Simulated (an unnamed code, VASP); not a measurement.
# Hf33O64 (start site: Hf_i (6-fold void)): VASP beside the unnamed code

Wanted: the spread between two codes on one cell, functional and k mesh. Of the first pair: The structure shown is the start of the unnamed-code relaxation below; VASP solves that cell, so the two are compared at the walk's first step.

Calculated with the unnamed code; plane waves, with VASP 6.6.1 beside it; r2SCAN.

### Step 1. The starting structure

The cell holds 97 atoms: 33 Hf and 64 O. Cell: a = 10.229 Å, b = 10.363 Å, c = 10.593 Å, α = 90.0°, β = 99.5°, γ = 90.0°. It derives from HfO2 (HfO2 (P2_1/c)). Nearest the centre at fractional (0.435, 0.235, 0.483): Hf33 at 0.05 Å, O40 at 1.98 Å, Hf7 at 2.01 Å, O73 at 2.03 Å, O44 at 2.06 Å, O47 at 2.14 Å, O78 at 2.22 Å, O34 at 2.61 Å.

### Step 2. The unnamed code: relaxation, r2SCAN

The unnamed code runs on its PAW soft_1 files.

The two programs are compared at the cell with which this relaxation starts, whose forces are those of its first step.

Contents of input.yaml:

```yaml
crystal:
  lattice:
    - [5.11472524, 0.0, 0.00439096]
    - [0.0, 5.18131434, 0.0]
    - [-0.8752188, 0.0, 5.22383757]
  atoms:
    - { symbol: Hf, position: [0.276177, 0.458173, 0.708261] }
    - { symbol: Hf, position: [0.723823, 0.958173, 0.791739] }
    - { symbol: Hf, position: [0.723823, 0.541827, 0.291739] }
    - { symbol: Hf, position: [0.276177, 0.041827, 0.208261] }
    - { symbol: O, position: [0.447997, 0.742372, 0.978422] }
    - { symbol: O, position: [0.552003, 0.242372, 0.521578] }
    - { symbol: O, position: [0.552003, 0.257628, 0.021578] }
    - { symbol: O, position: [0.447997, 0.757628, 0.478422] }
    - { symbol: O, position: [0.069943, 0.333475, 0.344263] }
    - { symbol: O, position: [0.930057, 0.833475, 0.155737] }
    - { symbol: O, position: [0.930057, 0.666525, 0.655737] }
    - { symbol: O, position: [0.069943, 0.166525, 0.844263] }
  supercell: [2, 2, 2]
  defects:
    - { interstitial: { symbol: Hf, position: [0.434648, 0.235182, 0.483403] } }
basis:
  ecutwfc: 500
  xc_grid: 2
hamiltonian:
  xc: r2scan
  pseudopotentials: { kind: paw, paw: { folder: soft_1 } }
kpoints:
  mp_grid: { grid: [1, 1, 1] }
scf:
  occupations: { method: fixed }
  max_iter: 60
output:
  forces: true
  charged_corrections:
    epsilon: [[5.04, 0.0, 0.14], [0.0, 5.06, 0.0], [0.14, 0.0, 4.74]]
    static_epsilon: [[21.35, 0.0, 1.58], [0.0, 19.46, 0.0], [1.58, 0.0, 15.71]]
    defect_position: [0.434643, 0.234509, 0.483378]
relax:
  f_tol: 0.02
  max_steps: 60
  random_displacement: { amplitude: 0.05, seed: 8990 }
checkpoint:
  write: "../q0.relax.run"
  compress: false
  write_wavefunctions: true
  write_every: 100000
```

Launch:

```bash
dft run input.yaml --threads 32 --pin off --max-ram 131891MiB --backend cuda --events-out ev --progress --plain --runs-dir out
```

Numbers of over 12 decimals in the logs are rounded to 6 here.

Output:

```text
Engine: dft, aarch64-unknown-linux-gnu
Pseudopotentials: kind: paw
Pseudopotential: Hf, paw, valence charge 26, recommended cutoff 500 eV (meta_gga), soft_1/Hf.paw
Pseudopotential: O, paw, valence charge 6, recommended cutoff 500 eV (meta_gga), soft_1/O.paw
Functional definition: r2SCAN
  parameter k0 = 0.174
  parameter k1 = 0.065
  parameter a1 = 4.9479
  exchange = r2scan_x(k0 = k0, k1 = k1, a1 = a1)
  correlation = r2scan_c
[...]
Crystal: 97 atoms, lattice volume = 1107.655 Å³
Basis set: ecut = 500 eV, 28081 PW (Γ), exchange–correlation on 150×160×160 points (8 copies of the dense FFT grid, shifted against one another)
Bands: 746, of which v1, the nominal top of the filled ones, is band 621 counted from 1 (620 counted from 0)
Symmetry: 1 space group operations
k-points: 1
Non-local potential: Hf, projectors of the file, l = 0: 3, l = 1: 2, l = 2: 2, l = 3: 3
Non-local potential: O, projectors of the file, l = 0: 2, l = 1: 2, l = 2: 1
PAW form: soft (Blöchl's): semilocal exchange-correlation on the pseudo side does not see the compensation charge
PAW frozen core: Hf, regenerated for the run's functional (the file was generated under x = pbe(κ = 0.804, μ = 0.219515), c = pbe(β = 0.066725))
PAW frozen core: O, regenerated for the run's functional (the file was generated under x = pbe(κ = 0.804, μ = 0.219515), c = pbe(β = 0.066725))
PAW one-centre angular grid: Hf, 974 points (default); XC on 224 Gauss nodes
PAW one-centre angular grid: O, 302 points (default); XC on 160 Gauss nodes
Initial density: superposition of atomic densities (chi_scale 0.1, normalization cell, long waves kept (reshape's long-wave potential 0.55 eV rms))
Initial wavefunctions: pseudopotential atomic-orbital guess
[...]
Functional: x = r2scan, c = r2scan; τ floored in thin density (d = 2e-4 eV/Å³)
SCF iter   1: F=—  HF=-555816.415788 eV  |Δ(HF+E_count)|=         —  Δρ=1.05e-1  dr2=2.34e2  dr2_τ=9.71e0  Hψ=2612
preconditioner: auto → Resta (q_TF=auto, 2.781 Å⁻¹)  ε∞=4.7  [insulator: Δε(μ)=0.212 eV  Ē_g=19.956 eV  n_scr=414 (ndim 8)  ℏωp=38.2 eV  f_vac=0.009  ε∞_Penn≈4.7]
SCF iter   2: F=—  HF=-555791.958888 eV  |Δ(HF+E_count)|=    2.45e1  Δρ=5.09e-2  dr2=2.80e1  dr2_τ=6.63e0  Hψ=1667
[...]
SCF iter  12: F=-555788.472948 eV  HF=-555788.472952 eV  |Δ(HF+E_count)|=   7.71e-6  Δρ=1.84e-5  dr2=3.18e-6  dr2_τ=3.82e-7  Hψ=3008
SCF 1 converged in 12 iterations: F = -555788.472948 eV  dr2 = 3.18e-6
  greatest PAW one-centre occupation: 0.999 electrons in one spin orbital (limit 2), on the Hf atom at site 51 (counted from 0), in its partial waves of l = 3
relax step   1: F+E_penalty+E_count = -555788.47294791 eV  Δ(F+E_penalty+E_count) = +0.000e0 eV  max|allowed force component| = 1.723e1 eV/Å  Δτ_max = 0.0000 Å  (12 SCF iters, dr2 threshold 1.00e-5 eV, accepted)
[... from here on, the SCF cycles and remarks between the steps are left out ...]
relax step   2: F+E_penalty+E_count = -555793.81394656 eV  Δ(F+E_penalty+E_count) = -5.341e0 eV  max|allowed force component| = 4.839e0 eV/Å  Δτ_max = 0.1990 Å  (7 SCF iters, dr2 threshold 1.00e-4 eV, accepted)
relax step   3: F+E_penalty+E_count = -555796.39632802 eV  Δ(F+E_penalty+E_count) = -2.582e0 eV  max|allowed force component| = 7.829e-1 eV/Å  Δτ_max = 0.1769 Å  (7 SCF iters, dr2 threshold 1.00e-4 eV, accepted)
relax step   4: F+E_penalty+E_count = -555796.81780270 eV  Δ(F+E_penalty+E_count) = -4.215e-1 eV  max|allowed force component| = 5.846e-1 eV/Å  Δτ_max = 0.2000 Å  (8 SCF iters, dr2 threshold 3.83e-5 eV, accepted)
relax step   5: F+E_penalty+E_count = -555796.17773699 eV  Δ(F+E_penalty+E_count) = +6.401e-1 eV  max|allowed force component| = 2.508e0 eV/Å  Δτ_max = 0.2000 Å  (9 SCF iters, dr2 threshold 2.14e-5 eV, rejected (line search))
relax step   6: F+E_penalty+E_count = -555796.92274082 eV  Δ(F+E_penalty+E_count) = -1.049e-1 eV  max|allowed force component| = 1.949e-1 eV/Å  Δτ_max = 0.0688 Å  (11 SCF iters, accepted)
relax step   7: F+E_penalty+E_count = -555796.93350590 eV  Δ(F+E_penalty+E_count) = -1.077e-2 eV  max|allowed force component| = 1.141e-1 eV/Å  Δτ_max = 0.0128 Å  (6 SCF iters, dr2 threshold 4.22e-6 eV, accepted)
relax step   8: F+E_penalty+E_count = -555796.73889175 eV  Δ(F+E_penalty+E_count) = +1.946e-1 eV  max|allowed force component| = 1.170e0 eV/Å  Δτ_max = 0.1337 Å  (9 SCF iters, dr2 threshold 1.45e-6 eV, rejected (line search))
relax step   9: F+E_penalty+E_count = -555796.94056731 eV  Δ(F+E_penalty+E_count) = -7.061e-3 eV  max|allowed force component| = 3.967e-2 eV/Å  Δτ_max = 0.0289 Å  (10 SCF iters, accepted)
relax step  10: F+E_penalty+E_count = -555796.94259457 eV  Δ(F+E_penalty+E_count) = -2.027e-3 eV  max|allowed force component| = 5.173e-2 eV/Å  Δτ_max = 0.0159 Å  (8 SCF iters, accepted)
relax step  11: F+E_penalty+E_count = -555796.94526086 eV  Δ(F+E_penalty+E_count) = -2.666e-3 eV  max|allowed force component| = 6.406e-2 eV/Å  Δτ_max = 0.0207 Å  (8 SCF iters, accepted)
relax step  12: F+E_penalty+E_count = -555796.94910627 eV  Δ(F+E_penalty+E_count) = -3.845e-3 eV  max|allowed force component| = 8.904e-2 eV/Å  Δτ_max = 0.0497 Å  (7 SCF iters, dr2 threshold 4.10e-6 eV, accepted)
relax step  13: F+E_penalty+E_count = -555796.95359806 eV  Δ(F+E_penalty+E_count) = -4.492e-3 eV  max|allowed force component| = 7.936e-2 eV/Å  Δτ_max = 0.0274 Å  (6 SCF iters, dr2 threshold 7.93e-6 eV, accepted)
relax step  14: F+E_penalty+E_count = -555796.95916994 eV  Δ(F+E_penalty+E_count) = -5.572e-3 eV  max|allowed force component| = 7.090e-2 eV/Å  Δτ_max = 0.0470 Å  (7 SCF iters, dr2 threshold 5.00e-6 eV, accepted)
relax step  15: F+E_penalty+E_count = -555796.96054875 eV  Δ(F+E_penalty+E_count) = -1.379e-3 eV  max|allowed force component| = 6.664e-2 eV/Å  Δτ_max = 0.0134 Å  (5 SCF iters, dr2 threshold 3.99e-6 eV, accepted)
relax step  16: F+E_penalty+E_count = -555796.96155503 eV  Δ(F+E_penalty+E_count) = -1.006e-3 eV  max|allowed force component| = 4.380e-2 eV/Å  Δτ_max = 0.0078 Å  (5 SCF iters, dr2 threshold 3.55e-6 eV, accepted)
relax step  17: F+E_penalty+E_count = -555796.96179725 eV  Δ(F+E_penalty+E_count) = -2.422e-4 eV  max|allowed force component| = 1.968e-2 eV/Å  Δτ_max = 0.0057 Å  (5 SCF iters, dr2 threshold 8.28e-7 eV, accepted)
relax step  18: F+E_penalty+E_count = -555796.96179789 eV  Δ(F+E_penalty+E_count) = -6.334e-7 eV  max|allowed force component| = 1.980e-2 eV/Å  Δτ_max = 0.0000 Å  (4 SCF iters, accepted)
[...]
NSCF: frozen V_eff on 1 k-points
the band table was solved once a step of the walk had ended and its energy, with any forces and stress, was formed, with the checks that follow a solve (3068 applications of the Hamiltonian). They found nothing against the state; the energy, forces and stress were not computed again (output.eigenvalues in the input reference)
[...]
iter 1 solved again at ethr=1.76e-12 eV; its pass at ethr=3.10e-3 eV (dr2=2.18e-8 eV) is discarded
SCF iter   1: F=—  HF=-555796.961798 eV  |Δ(HF+E_count)|=         —  Δρ=1.29e-6  dr2=2.16e-8  dr2_τ=1.85e-9  Hψ=2690
[...]
SCF iter   2: F=-555796.961798 eV  HF=-555796.961798 eV  |Δ(HF+E_count)|=    0.00e0  Δρ=5.99e-7  dr2=5.30e-9  dr2_τ=3.61e-10  Hψ=1993
SCF 19 converged in 2 iterations: F = -555796.961798 eV  dr2 = 5.30e-9
[...]
NSCF: frozen V_eff on 1 k-points
the band table was solved once a step of the walk had ended and its energy, with any forces and stress, was formed, with the checks that follow a solve (2308 applications of the Hamiltonian). They found nothing against the state; the energy, forces and stress were not computed again (output.eigenvalues in the input reference)
SCF converged after 2 iterations
Free energy (F): -555796.961798 eV
Harris-Foulkes:  -555796.961798 eV  (|F-HF|=8.15e-10)
Internal energy: -555796.961798 eV  (E = F + TS)
E sigma→0 (E₀):  -555796.961798 eV
Fermi energy:    16.710688 eV
--- Per-component energies (eV) ---
  E_band       = -1774.424200
  E_kinetic    = 24320.912828
  E_local      = -242464.298062  (includes V_loc(G=0)·N_el)
  E_nonlocal   = 5329.519171
  E_hartree    = 115578.054153
  E_xc         = -12895.296988
  E_vxc        = -15843.412115  (∫ρ·V_xc dr)
  E_paw        = -265432.044075  (= ΣΔE_a)
  E_vpaw       = -5147.849376  (= ΣTr[D̂ρ^β])
  E_aug_tail   = 0.020203  (compensation charges beyond the density's cutoff)
  E_vtau       = 874.574802  (kinetic-family band-sum trace: ∫τ·v_τ [+ j·A + Jᵃ·Aᵃ] dr)
  E_ewald      = -180242.396080
  E_core_change = 8.567054  (= ΣΔE_core)
  E_smearing   = -0.000000  (= −TS)
  E_closure    = 0.000000  (closes the sum)
  Σ components = -555796.961798   (vs F -555796.961798, Δ=0.00e0)
--- Forces (eV/Å), atoms counted from 1 ---
  atom   1  Hf     0.01917956     0.00495618     0.00240628
  atom   2  Hf     0.00074320     0.01423306     0.00653255
  atom   3  Hf    -0.00414466     0.00424246    -0.00013946
  atom   4  Hf     0.00598119    -0.00527125    -0.00287424
  atom   5  O      0.00715292     0.00145622    -0.00188321
  atom   6  O      0.00241242     0.00391327    -0.00452483
  [... 91 more lines of this table ...]
  max |Σ_I F_I| component: 1.20e-3 eV/Å
--- Band table (eV) ---
  k-point 0: bands = ["-49.0768", "-49.0566", "-49.0475", "-48.9835", "-48.9739", "-48.9679", "-48.9656", "-48.9641", "-48.9603", "-48.9501", "-48.9467", "-48.9393", "-48.9358", "-48.9335", "-48.9313"
--- Relaxed structure (18 steps of the walk, 16 accepted, 0 SCFs on fresh bases) ---
  F+E_penalty+E_count = -555796.96179789 eV   max|allowed force component| = 1.980e-2 eV/Å
  atoms:
    - { symbol: Hf, position: [0.137535, 0.228204, 0.358570] }
    - { symbol: Hf, position: [0.360019, 0.491213, 0.395722] }
    - { symbol: Hf, position: [0.363556, 0.273678, 0.146915] }
    - { symbol: Hf, position: [0.131547, 0.015988, 0.100719] }
    - { symbol: O, position: [0.235380, 0.362907, 0.497492] }
    - { symbol: O, position: [0.301823, 0.138147, 0.287812] }
  [... 91 more lines of this table ...]
```

Elapsed: 15 s, on 1 × NVIDIA GB200 with 32 threads of Arm Neoverse V2, shared host; peak memory 2.1 GiB.

The column dr2 measures how far the density is from self-consistency, as an energy; F and HF (Harris–Foulkes) agree once it is small.

### Step 3. VASP: single point, r2SCAN, start cell, pair 1

The same cell, functional and mesh now go to VASP, with its own data sets.

Lines of VASP's logs that name or quote its potential files are left out.

Contents of INCAR:

```
SYSTEM = Hf33O64
PREC = Accurate
ENCUT = 580
EDIFF = 1E-06
NELM = 120
ISMEAR = 0
SIGMA = 0.01
LREAL = Auto
ALGO = Normal
METAGGA = R2SCAN
LASPH = .TRUE.
NBANDS = 424
LORBIT = 11
LWAVE = .FALSE.
LCHARG = .FALSE.
ISIF = 2
GGA_COMPAT = .FALSE.
EFERMI = MIDGAP
LMIXTAU = .TRUE.
```

Contents of POSCAR:

```
Hf33O64
1.0
   10.2294504898      0.0000000000      0.0087819208
    0.0000000000     10.3626286749      0.0000000000
   -1.7504376039      0.0000000000     10.4476751421
Hf O
33 64
Direct
    0.1344869876      0.2266799355      0.3557556007
    0.3613223453      0.4821170532      0.3994024354
    0.3660145020      0.2732897307      0.1451792546
[... 3 atom lines left out ...]
    0.3622255469      0.2753162435      0.6440494055
    0.1402185128      0.0178526131      0.6074814278
[... 1 atom line left out ...]
    0.3589104969      0.9767791858      0.3984473119
[... 5 atom lines left out ...]
    0.1344020390      0.5205242964      0.6066248812
    0.6397486923      0.2261974325      0.3509280034
[... 3 atom lines left out ...]
    0.6348743581      0.2270659380      0.8565948368
[... 1 atom line left out ...]
    0.8666951012      0.2700087099      0.6460182443
    0.6384278946      0.0257656632      0.6042869146
[... 7 atom lines left out ...]
    0.6349060656      0.5233228141      0.6008441323
    0.4351733190      0.2336279795      0.4790710157
    0.2224648621      0.3706588473      0.4934156414
    0.2779409576      0.1185992511      0.2646099833
[... 1 atom line left out ...]
    0.2211286830      0.3827214237      0.2382403771
    0.0383046544      0.1692620719      0.1701492042
    0.4664028478      0.4122506107      0.0794343312
    0.4683863623      0.3300320901      0.3298232976
    0.0392631535      0.0855960421      0.4219747584
[... 1 atom line left out ...]
    0.2729273888      0.1173447431      0.7603225660
    0.2715139556      0.1268018030      0.5098374053
    0.2264298179      0.3821424201      0.7371028872
    0.0380180676      0.1666565554      0.6689206961
    0.4614102819      0.4159176340      0.5804112254
    0.4689129288      0.3359186273      0.8270626648
[... 1 atom line left out ...]
    0.2286533610      0.8701460105      0.4913047079
    0.2746263638      0.6205954302      0.2560941278
[... 1 atom line left out ...]
    0.2258341481      0.8804715759      0.2354606847
[... 2 atom lines left out ...]
    0.4614297259      0.8305807600      0.3291591396
[... 3 atom lines left out ...]
    0.2792663409      0.6292804852      0.5077251573
[... 2 atom lines left out ...]
    0.4606743827      0.9190718204      0.5772532465
[... 2 atom lines left out ...]
    0.7242452014      0.3708518486      0.4939510145
    0.7783027396      0.1245822890      0.2637108227
[... 1 atom line left out ...]
    0.7238086832      0.3818529182      0.2428907422
    0.5309979882      0.1677180621      0.1741379583
[... 1 atom line left out ...]
    0.9674948908      0.3295495870      0.3301694865
    0.5303557359      0.0815430164      0.4211791043
[... 1 atom line left out ...]
    0.7736003179      0.1170552413      0.7612417303
    0.7752972532      0.1241962865      0.5095096592
    0.7228317271      0.3771243883      0.7347713290
    0.5340341461      0.1620245261      0.6723323667
[... 2 atom lines left out ...]
    0.5395517530      0.0845345353      0.9216654967
    0.7207566388      0.8686985014      0.4912739248
[... 6 atom lines left out ...]
    0.5338058912      0.5833461943      0.4173476012
[... 7 atom lines left out ...]
    0.5322732483      0.5846972028      0.9254045026
```

Contents of KPOINTS:

```
Automatic mesh
0
Gamma
1 1 1
0 0 0
```

Potentials, in the order of the species: Hf_pv and O (PBE family, release 64).

Launch:

```bash
export OMP_NUM_THREADS=4
mpirun -np 1 vasp_gam
```

Output:

```text
[banner, memory and clock lines left out]
running    1 mpi-ranks, on    1 nodes
[...]
Offloading initialized ...    1 GPUs detected
[...]
|                                                                             |
|               ----> ADVICE to this user running VASP <----                  |
|                                                                             |
|     You enforced a specific xc type in the INCAR file but a different       |
|     [... a line on the potential file left out ...]
|     I HOPE YOU KNOW WHAT YOU ARE DOING!                                     |
|                                                                             |

 LDA part: xc-table for (None), standard interpolation
 POSCAR, INCAR and KPOINTS ok, starting setup
[...]
entering main loop
       N       E                     dE             d eps       ncg     rms          rms(c)
DAV:   1     0.726285211780E+04    0.72629E+04   -0.49900E+05   848   0.201E+03
DAV:   2    -0.165732901123E+04   -0.89202E+04   -0.85646E+04  1128   0.556E+02
DAV:   3    -0.258480304884E+04   -0.92747E+03   -0.91915E+03   968   0.157E+02
DAV:   4    -0.261028548910E+04   -0.25482E+02   -0.25380E+02   984   0.270E+01
[...]
DAV:  17    -0.223287503587E+04    0.13374E-05   -0.25999E-06   680   0.358E-03    0.182E-02
DAV:  18    -0.223287503466E+04    0.12148E-05   -0.11145E-06   536   0.217E-03    0.398E-03
DAV:  19    -0.223287503494E+04   -0.28115E-06   -0.30018E-07   520   0.114E-03
   1 F= -.22328750E+04 E0= -.22328750E+04  d E =0.000000E+00
```

From OUTCAR (step 3):

```text
  FREE ENERGIE OF THE ION-ELECTRON SYSTEM (eV)
  ---------------------------------------------------
  free  energy   TOTEN  =     -2232.8750349404 eV

  energy  without entropy=    -2232.8750349404  energy(sigma->0) =    -2232.87503494
```

Harder data sets than Hf_pv exist (the GW ones), and pressures, volumes and forces can shift noticeably with them.

### Step 4. Differences

Known differences besides the potentials themselves: VASP keeps PBE cores, the unnamed code makes them for the functional; fixed occupations in the unnamed code, narrow Gaussian smearing in VASP; the data sets hold 1242 valence electrons in the unnamed code (on its PAW soft_1 files) and 714 in VASP; the cutoff is 500 eV in the unnamed code and 580 eV in VASP (PREC = Accurate, projectors in real space). Total energies have different zeros and are not compared.

Forces on 8 of the 97 atoms, those with the largest forces and the largest differences (eV/Å; atoms numbered as in POSCAR):

```
atom         unnamed x, y, z            VASP x, y, z
 Hf2   -1.416, 1.692, -2.151   -1.316, 1.681, -2.058
 Hf7  -11.678, 1.272, 17.229  -11.434, 1.258, 16.884
Hf17     1.992, 1.152, 0.827     1.886, 1.134, 0.736
Hf24    1.499, -2.448, 0.122    1.439, -2.429, 0.048
Hf33   8.792, -1.483, -9.985   8.644, -1.405, -9.490
 O40    0.084, 2.593, -2.534    0.059, 2.527, -2.535
 O47    1.535, 1.195, -0.734    1.505, 1.088, -0.869
 O73   1.069, -3.720, -1.352   1.007, -3.657, -1.262
```

The forces differ by 60 meV/Å r.m.s., which is 3.7 % of the r.m.s. force of 1.617 eV/Å (both taken over all components).

[end of part 1 of 2]

[Lines on the potential files, build, host, timing and source positions are cut from VASP's logs without a mark.]

[Logs are printed without paths, hosts, clocks, repeated set-up lines and the standing remarks that a program may print on its own settings, such as how far it seeks lower states.]

[Hosts, paths, dates, database ids (printed as entryN), source tags and the programs' standing remarks are cut or masked in the printed files.]

[VASP runs that did not converge can be left out without a line of their own.]
